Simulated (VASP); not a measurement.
# CuB16N16 (a cell with a defect) in VASP: single point with PBE+D3(BJ)

Aim: the single point of CuB16N16 (a cell with a defect) with PBE+D3(BJ).

All numbers are computed with VASP 6.6.1; they aren't measurements. Logs are shortened: lines on timing, memory, paths and dates and some standing lists are left out, and cuts for length are marked.

### Step 1. The cell of the first run

The cell holds a defect, 33 atoms: a = 6.660 Å, b = 6.660 Å, c = 6.660 Å, α = 97.63°, β = 97.63°, γ = 97.63°.

### Step 2. Single point, PBE+D3(BJ), collinear spin

File INCAR:

```
SYSTEM = CuB16N16
PREC     = Accurate       ! precision mode
ENCUT    = 520            ! plane-wave cutoff, eV
EDIFF    = 1E-6           ! SCF threshold, eV
ISMEAR   = 0              ! smearing method
SIGMA    = 0.02           ! smearing width, eV
LREAL    = Auto         
LASPH    = .True.         ! aspherical terms in the spheres
NELM     = 150            ! most SCF steps
ALGO     = Normal         ! electronic algorithm
ISIF     = 2              ! what is computed and relaxed
LWAVE    = .False.        ! write WAVECAR
LCHARG   = .False.        ! write CHGCAR
ISPIN    = 2              ! spin polarisation
MAGMOM   = 0 0 0 0 0 0 0 0.08 0 0.01 0.01 0 0.01 0 0 0 0.01 0.03 0.01 0 0.08 0.09 0.09 0 0 0 0 0.01 0 0 0.02 0.02 0.14 ! initial moments
LORBIT   = 11             ! projections on sites
LMAXMIX  = 4              ! l up to which the mixer works
GGA      = PE             ! functional
IVDW     = 12             ! dispersion correction
NBANDS   = 96             ! bands
```

File KPOINTS:

```
Automatic mesh
0
Gamma
  2 2 2
  0.5 0.5 0.5
```

File POSCAR:

```
CuB16N16
1.0
   -5.0122276274      2.8938109699      3.2948837584
    0.0000000000     -5.7876219398      3.2948837584
    5.0122276274      2.8938109699      3.2948837584
B N Cu
16 16 1
Direct
    0.2491797050      0.7499149823      0.9996881175
    0.4970323591      0.4968452816      0.9972572464
    0.7468764387      0.2466154097      0.9958150530
    1.0015764710      0.7514693026      0.2504625393
    0.9992655520      0.9993374389      0.9994165826
    0.2243635352      0.4792607817      0.2252312132
    0.4887729768      0.2371693058      0.2382632048
    0.7744569878      0.7709704846      0.5191415682
    0.7449144629      0.9940184588      0.2446083742
    1.0115762534      0.5098710707      0.5086916704
    0.2258317801      0.2270409286      0.4803180275
    0.5156132161      0.7688546783      0.7696048730
    0.4929533801      0.9905685309      0.4919019514
    0.7626517565      0.5098657088      0.7578024157
    1.0003919159      0.2502310401      0.7513004754
    0.2479411620      0.9981081342      0.7486614378
    0.5678910189      0.0634527778      0.3174614508
    0.8413992483      0.8407456760      0.3398192749
    0.0771650175      0.5779502193      0.3269357967
    0.3190745918      0.0669773595      0.5690029856
    0.2910474771      0.2962677846      0.2943404241
    0.5970890310      0.8453731595      0.5964136826
    0.8768835159      0.6208098113      0.6175992023
    0.0817432493      0.0815368315      0.8315729217
    0.0760755768      0.3268098819      0.5770113257
    0.3406000831      0.8419081214      0.8417680641
    0.5990412036      0.6009842253      0.8517112925
    0.8283389944      0.0780597813      0.0781737427
    0.8401674441      0.3380768965      0.8395567376
    0.0817641456      0.8317799332      0.0816476306
    0.3216778507      0.5722969130      0.0708993360
    0.5721070140      0.3218047449      0.0698776288
    0.5240769659      0.4687748918      0.5045527130
```

Potentials or basis: VASP PAW PBE potentials, release 64 (B, N, Cu).

Launch:

```console
> cat potpaw_PBE.64/B/POTCAR potpaw_PBE.64/N/POTCAR potpaw_PBE.64/Cu/POTCAR > POTCAR
> mpirun -np 1 vasp_std > vasp.out
```

OUTCAR:

```text
SYSTEM = CuB16N16
   PREC = Accurate
   ENCUT = 520
   EDIFF = 1E-6
   ISMEAR = 0
   LREAL = Auto
   LASPH = .True.
   NELM = 150
   ISIF = 2
   ISPIN = 2
   LORBIT = 11
   GGA = PE
   IVDW = 12
 IVDW          = 12

 ion  position               nearest neighbor table
   1  0.249  0.750  1.000-  30 1.44  26 1.45  31 1.45
   2  0.497  0.497  0.997-  32 1.44  31 1.45  27 1.45
   3  0.747  0.247  0.996-  29 1.44  32 1.45  28 1.45
   4  0.002  0.751  0.250-  30 1.44  18 1.45  19 1.45
   5  0.999  0.999  0.999-  28 1.45  30 1.45  24 1.45
   6  0.224  0.479  0.225-  19 1.44  31 1.45  21 1.46
   7  0.489  0.237  0.238-  32 1.46  17 1.46  21 1.50  33 2.16
   8  0.774  0.771  0.519-  18 1.44  23 1.46  22 1.47  33 2.42
   9  0.745  0.994  0.245-  17 1.44  18 1.45  28 1.45
  10  0.012  0.510  0.509-  23 1.44  19 1.45  25 1.45
  11  0.226  0.227  0.480-  25 1.44  20 1.45  21 1.48  33 2.36
  12  0.516  0.769  0.770-  26 1.44  27 1.45  22 1.46
  13  0.493  0.991  0.492-  17 1.44  20 1.45  22 1.46
  14  0.763  0.510  0.758-  29 1.46  27 1.48  23 1.49  33 2.12
  15  0.000  0.250  0.751-  29 1.44  24 1.44  25 1.45
  16  0.248  0.998  0.749-  24 1.44  26 1.44  20 1.45
  17  0.568  0.063  0.317-  13 1.44   9 1.44   7 1.46
  18  0.841  0.841  0.340-   8 1.44   4 1.45   9 1.45
  19  0.077  0.578  0.327-   6 1.44   4 1.45  10 1.45
  20  0.319  0.067  0.569-  16 1.45  13 1.45  11 1.45
  21  0.291  0.296  0.294-   6 1.46  11 1.48   7 1.50  33 2.05
  22  0.597  0.845  0.596-  13 1.46  12 1.46   8 1.47
  23  0.877  0.621  0.618-  10 1.44   8 1.46  14 1.49
  24  0.082  0.082  0.832-  16 1.44  15 1.44   5 1.45
  25  0.076  0.327  0.577-  11 1.44  15 1.45  10 1.45
  26  0.341  0.842  0.842-  12 1.44  16 1.44   1 1.45
  27  0.599  0.601  0.852-  12 1.45   2 1.45  14 1.48
  28  0.828  0.078  0.078-   5 1.45   9 1.45   3 1.45
  29  0.840  0.338  0.840-  15 1.44   3 1.44  14 1.46
  30  0.082  0.832  0.082-   4 1.44   1 1.44   5 1.45
  31  0.322  0.572  0.071-   1 1.45   2 1.45   6 1.45
  32  0.572  0.322  0.070-   2 1.44   3 1.45   7 1.46
  33  0.524  0.469  0.505-  21 2.05  14 2.12   7 2.16  11 2.36   8 2.42

  LATTYP: Found a trigonal (rhomboedric) cell.
 ALAT       =     6.6597917910
 COS(alpha) =    -0.1328444051

  Lattice vectors:

 A1 = (  -5.0122276274,   2.8938109699,   3.2948837584)
 A2 = (   0.0000000000,  -5.7876219398,   3.2948837584)
 A3 = (   5.0122276274,   2.8938109699,   3.2948837584)

Analysis of symmetry for initial positions (statically):
=====================================================================
 Subroutine PRICEL returns:
 Original cell was already a primitive cell.

 Routine SETGRP: Setting up the symmetry group for a
 trigonal (rhombohedral) supercell.

 Subroutine GETGRP returns: Found  1 space group operations
 (whereof  1 operations were pure point group operations)
 out of a pool of 12 trial point group operations.

The static configuration has the point symmetry C_1 .

Analysis of symmetry for dynamics (positions and initial velocities):
=====================================================================
 Subroutine PRICEL returns:
 Original cell was already a primitive cell.

 Routine SETGRP: Setting up the symmetry group for a
 trigonal (rhombohedral) supercell.

 Subroutine GETGRP returns: Found  1 space group operations
 (whereof  1 operations were pure point group operations)
 out of a pool of 12 trial point group operations.

The dynamic configuration has the point symmetry C_1 .

Analysis of structural, dynamic, and magnetic symmetry:
=====================================================================
 Subroutine PRICEL returns:
 Original cell was already a primitive cell.

 Routine SETGRP: Setting up the symmetry group for a
 trigonal (rhombohedral) supercell.

 Subroutine GETGRP returns: Found  1 space group operations
 (whereof  1 operations were pure point group operations)
 out of a pool of 12 trial point group operations.

The overall configuration has the point symmetry C_1 .

[... 120 lines left out ...]
  0.250000  0.250000 -0.250000      2.000000
   k-points           NKPTS =      4   k-points in BZ     NKDIM =      4   number of bands    NBANDS=     96
   number of dos      NEDOS =    301   number of ions     NIONS =     33
   total plane-waves  NPLWV = 125000
   dimension x,y,z NGX =    50 NGY =   50 NGZ =   50
   dimension x,y,z NGXF=   100 NGYF=  100 NGZF=  100
   ions per type =              16  16   1
   NGX,Y,Z   is equivalent  to a cutoff of  12.48, 12.48, 12.48 a.u.
   NGXF,Y,Z  is equivalent  to a cutoff of  24.96, 24.96, 24.96 a.u.
 SYSTEM =  CuB16N16
   PREC   = accura    normal or accurate (medium, high low for compatibility)
   ISTART =      0    job   : 0-new  1-cont  2-samecut
   ICHARG =      2    charge: 1-file 2-atom 10-const
   ISPIN  =      2    spin polarized calculation?
   LNONCOLLINEAR =      F non collinear calculations
   LSORBIT =      F    spin-orbit coupling
   LASPH  =      T    aspherical Exc in radial PAW
   ENCUT  =  520.0 eV  38.22 Ry    6.18 a.u.  12.38 12.38 12.38*2*pi/ulx,y,z
   NELM   =    150;   NELMIN=  2; NELMDL= -5     # of ELM steps
   EDIFF  = 0.1E-05   stopping-criterion for ELM
   LREAL  =      T    real-space projection
   EDIFFG = 0.1E-04   stopping-criterion for IOM
   NSW    =      0    number of steps for IOM
   IBRION =     -1    ionic relax: 0-MD 1-quasi-New 2-CG
   NFREE  =      0    steps in history (QN), initial steepest desc. (CG)
   ISIF   =      2    stress and relaxation
   ISYM   =      2    0-nonsym 1-usesym 2-fastsym
   POTIM  = 0.5000    time-step for ionic-motion
   TEBEG  =    0.0;   TEEND  =   0.0 temperature during run
   PSTRESS=    0.0 pullay stress
   NELECT =     139.0000    total number of electrons
   NUPDOWN=      -1.0000    fix difference up-down
   EMIN   =  10.00;   EMAX   =-10.00  energy-range for DOS
   EFERMI =   0.00;   METHOD = LEGACY
   ISMEAR =     0;   SIGMA  =   0.02  broadening in eV -4-tet -1-fermi 0-gaus
   EFERMI_NEDOS =   21; number of points for ismear=-14 and -15
   IALGO  =     38    algorithm
   IMIX   =      4    mixing-type and parameters
     AMIX     =   0.40;   BMIX     =  1.00
     AMIX_MAG =   1.60;   BMIX_MAG =  1.00
  volume/ion in A,a.u.               =       8.69        58.64
  Fermi-wavevector in a.u.,A,eV,Ry     =   1.286024  2.430233 22.502093  1.653857
  Thomas-Fermi vector in A             =   2.418123
   LORBIT       =     11    0 simple, 1 ext, 2 COOP (PROOUT), +10 PAW based schemes
   GGA     = PE    functional components
   LHFCALC =     F    Hartree Fock is set to
   AEXX    =    0.0000 exact exchange contribution
   IVDW    =    12    specifies the selected vdW correction
   LEPSILON=     F    determine dielectric tensor
   LRPA    =     F    only Hartree local field effects (RPA)
 spin polarized calculation
 Gauss-broadening in eV      SIGMA  =   0.02
  energy-cutoff  :      520.00
  volume of cell :      286.74
 maximum number of plane-waves:      7728
 NGX is ok and might be reduce to    50
   NGX = 25   NGY = 25   NGZ = 25

 number of electron     138.9999994 magnetization       1.0000119

 Free energy of the ion-electron system (eV)
  ---------------------------------------------------
  ext. energy  EPLUGINS =         0.00000000
  ---------------------------------------------------
  free energy    TOTEN  =      -280.20493336 eV

  energy without entropy =     -280.20493336  energy(sigma->0) =     -280.20493336

 E-fermi :   6.3915     XC(G=0): -10.4895

 val. band max:        6.2948235654   @ k =   0.2500   0.2500   0.2500
 cond. band min:       6.6220884688   @ k =   0.2500   0.2500  -0.2500
 fundamental gap:      0.3272649034
 Fermi energy:         6.3915225666

 spin component 1

 k-point     1 :       0.2500    0.2500    0.2500
  band No.  band energies     occupation
      1     -14.9256      1.00000
      2     -14.0639      1.00000
      3     -13.8407      1.00000
      4     -13.8166      1.00000
      5     -13.6742      1.00000
      6     -13.5796      1.00000
[... 325 lines left out ...]
     80       9.7355      0.00000
     81      10.0429      0.00000
 Fermi energy:         6.3915225666

 spin component 2

 k-point     1 :       0.2500    0.2500    0.2500
  band No.  band energies     occupation
      1     -14.8931      1.00000
      2     -14.0075      1.00000
      3     -13.8216      1.00000
      4     -13.7920      1.00000
      5     -13.6425      1.00000
      6     -13.5637      1.00000
[... 325 lines left out ...]
     80       9.8170      0.00000
     81      10.0998      0.00000
 [bands above 81 left out]

------------------------ aborting loop because EDIFF is reached ----------------------------------------

 Edisp (eV)   -5.17404

 E8    (eV) :    -1.5658

  FORCE on cell =-STRESS in cart. coord.  units (eV):
  Direction    XX          YY          ZZ          XY          YZ          ZX
  --------------------------------------------------------------------------------------
  -------------------------------------------------------------------------------------
  Total       2.87882     1.68804     6.05974    -0.71987    -0.19615    -0.85376
  in kB      16.08546     9.43194    33.85883    -4.02228    -1.09599    -4.77039
  external pressure =       19.79 kB  Pullay stress =        0.00 kB

 VOLUME and BASIS-vectors are now :
 -----------------------------------------------------------------------------
  energy-cutoff  :      520.00
  volume of cell :      286.74
      direct lattice vectors                 reciprocal lattice vectors
    -5.012227627  2.893810970  3.294883758    -0.099756044  0.057594179  0.101166948
     0.000000000 -5.787621940  3.294883758     0.000000000 -0.115188358  0.101166948
     5.012227627  2.893810970  3.294883758     0.099756044  0.057594179  0.101166948

 POSITION                                       TOTAL-FORCE (eV/Angst)
 -----------------------------------------------------------------------------------
      3.76172     -0.72624      6.58576        -0.006023     -0.005437      0.002736
      2.50724      1.44864      6.56056         0.013831     -0.007921      0.045913
      1.24774      3.61570      6.55453        -0.008496      0.001613      0.013670
      1.24747     -3.61987      3.30644        -0.010707     -0.008571      0.001882
      0.00076      0.00002      9.87813        -0.005174     -0.008177      0.007895
      0.00435     -1.47274      3.06047        -0.008657      0.001780     -0.012773
[... 25 lines left out ...]
     -2.51729     -0.00470      3.17557         0.008386     -0.003607      0.037905
     -0.09786      0.26357      4.93377         0.140200      0.220054     -0.043129
 -----------------------------------------------------------------------------------
    total drift:                               -0.005879      0.004496      0.002046

  FREE ENERGIE OF THE ION-ELECTRON SYSTEM (eV)
  ---------------------------------------------------
  free  energy   TOTEN  =      -285.3789747911 eV

  energy  without entropy=     -285.3789747911  energy(sigma->0) =     -285.37897479

 total charge

# of ion       s       p       d       tot
------------------------------------------
    1        0.743   1.424   0.000   2.167
    2        0.740   1.422   0.000   2.163
    3        0.743   1.428   0.000   2.171
    4        0.745   1.430   0.000   2.175
    5        0.743   1.424   0.000   2.167
    6        0.739   1.425   0.000   2.163
[... 25 lines left out ...]
   32        1.226   2.784   0.000   4.010
   33        0.468   0.295   9.288  10.051
--------------------------------------------------
tot         31.907  67.544   9.288 108.739

 magnetization (x)

# of ion       s       p       d       tot
------------------------------------------
    1        0.000   0.003   0.000   0.003
    2        0.001   0.010   0.000   0.010
    3        0.000   0.006   0.000   0.006
    4        0.000   0.001   0.000   0.001
    5        0.000   0.002   0.000   0.002
    6        0.001   0.015   0.000   0.016
[... 25 lines left out ...]
   32        0.001   0.011   0.000   0.013
   33        0.159   0.032   0.003   0.194
--------------------------------------------------
tot          0.193   0.387   0.003   0.583
```

Wall time 6.8 min (1 thread of AMD EPYC 9R45 (Zen 5), shared host); peak memory 0.52 GiB.

What came out:

```yaml
Free_energy: -285.3790 eV
Pressure: 2.0 GPa
Largest_force: 0.264 eV/Å
Band_gap_on_the_k_mesh: 0.33 eV
Net_moment: 1.00 μB per cell
Site_moments: B +0.00, +0.01, +0.02, +0.04, -0.00, +0.06 (each value once); N +0.01, +0.00, +0.06, -0.00, +0.07, +0.03 (each value once); Cu +0.19 μB
Valence_electrons_inside_the_program's_atomic_spheres: B 2.17, 2.16, 2.12, 2.15, 2.14, 2.13, 2.18 (each value once); N 4.01, 4.03, 4.02, 3.97, 3.99, 3.98 (each value once); Cu 10.05
Dispersion_energy_per_atom: -0.157 eV
```

Forces on the atoms (eV/Å):
```
B   -0.006 -0.005  0.003
B    0.014 -0.008  0.046
B   -0.008  0.002  0.014
B   -0.011 -0.009  0.002
B   -0.005 -0.008  0.008
B   -0.009  0.002 -0.013
B   -0.002  0.006 -0.059
B   -0.009 -0.032  0.098
B   -0.010 -0.002 -0.013
B   -0.019 -0.015  0.004
B   -0.022 -0.006  0.018
B   -0.007 -0.007  0.018
B   -0.001  0.001 -0.024
B    0.005 -0.010 -0.071
B   -0.004 -0.004 -0.002
B   -0.007  0.000 -0.010
N    0.000  0.001 -0.036
N    0.010  0.003  0.014
N    0.000 -0.004  0.019
N   -0.008  0.001 -0.020
N   -0.025 -0.038 -0.015
N   -0.017  0.000 -0.018
N   -0.011 -0.026 -0.045
N    0.000 -0.004 -0.005
N    0.002 -0.012  0.009
N   -0.007 -0.004 -0.004
N    0.018 -0.003  0.053
N    0.003 -0.007  0.010
N   -0.006 -0.020 -0.004
N   -0.003 -0.007  0.002
N   -0.002 -0.001  0.029
N    0.008 -0.004  0.038
Cu   0.140  0.220 -0.043
```
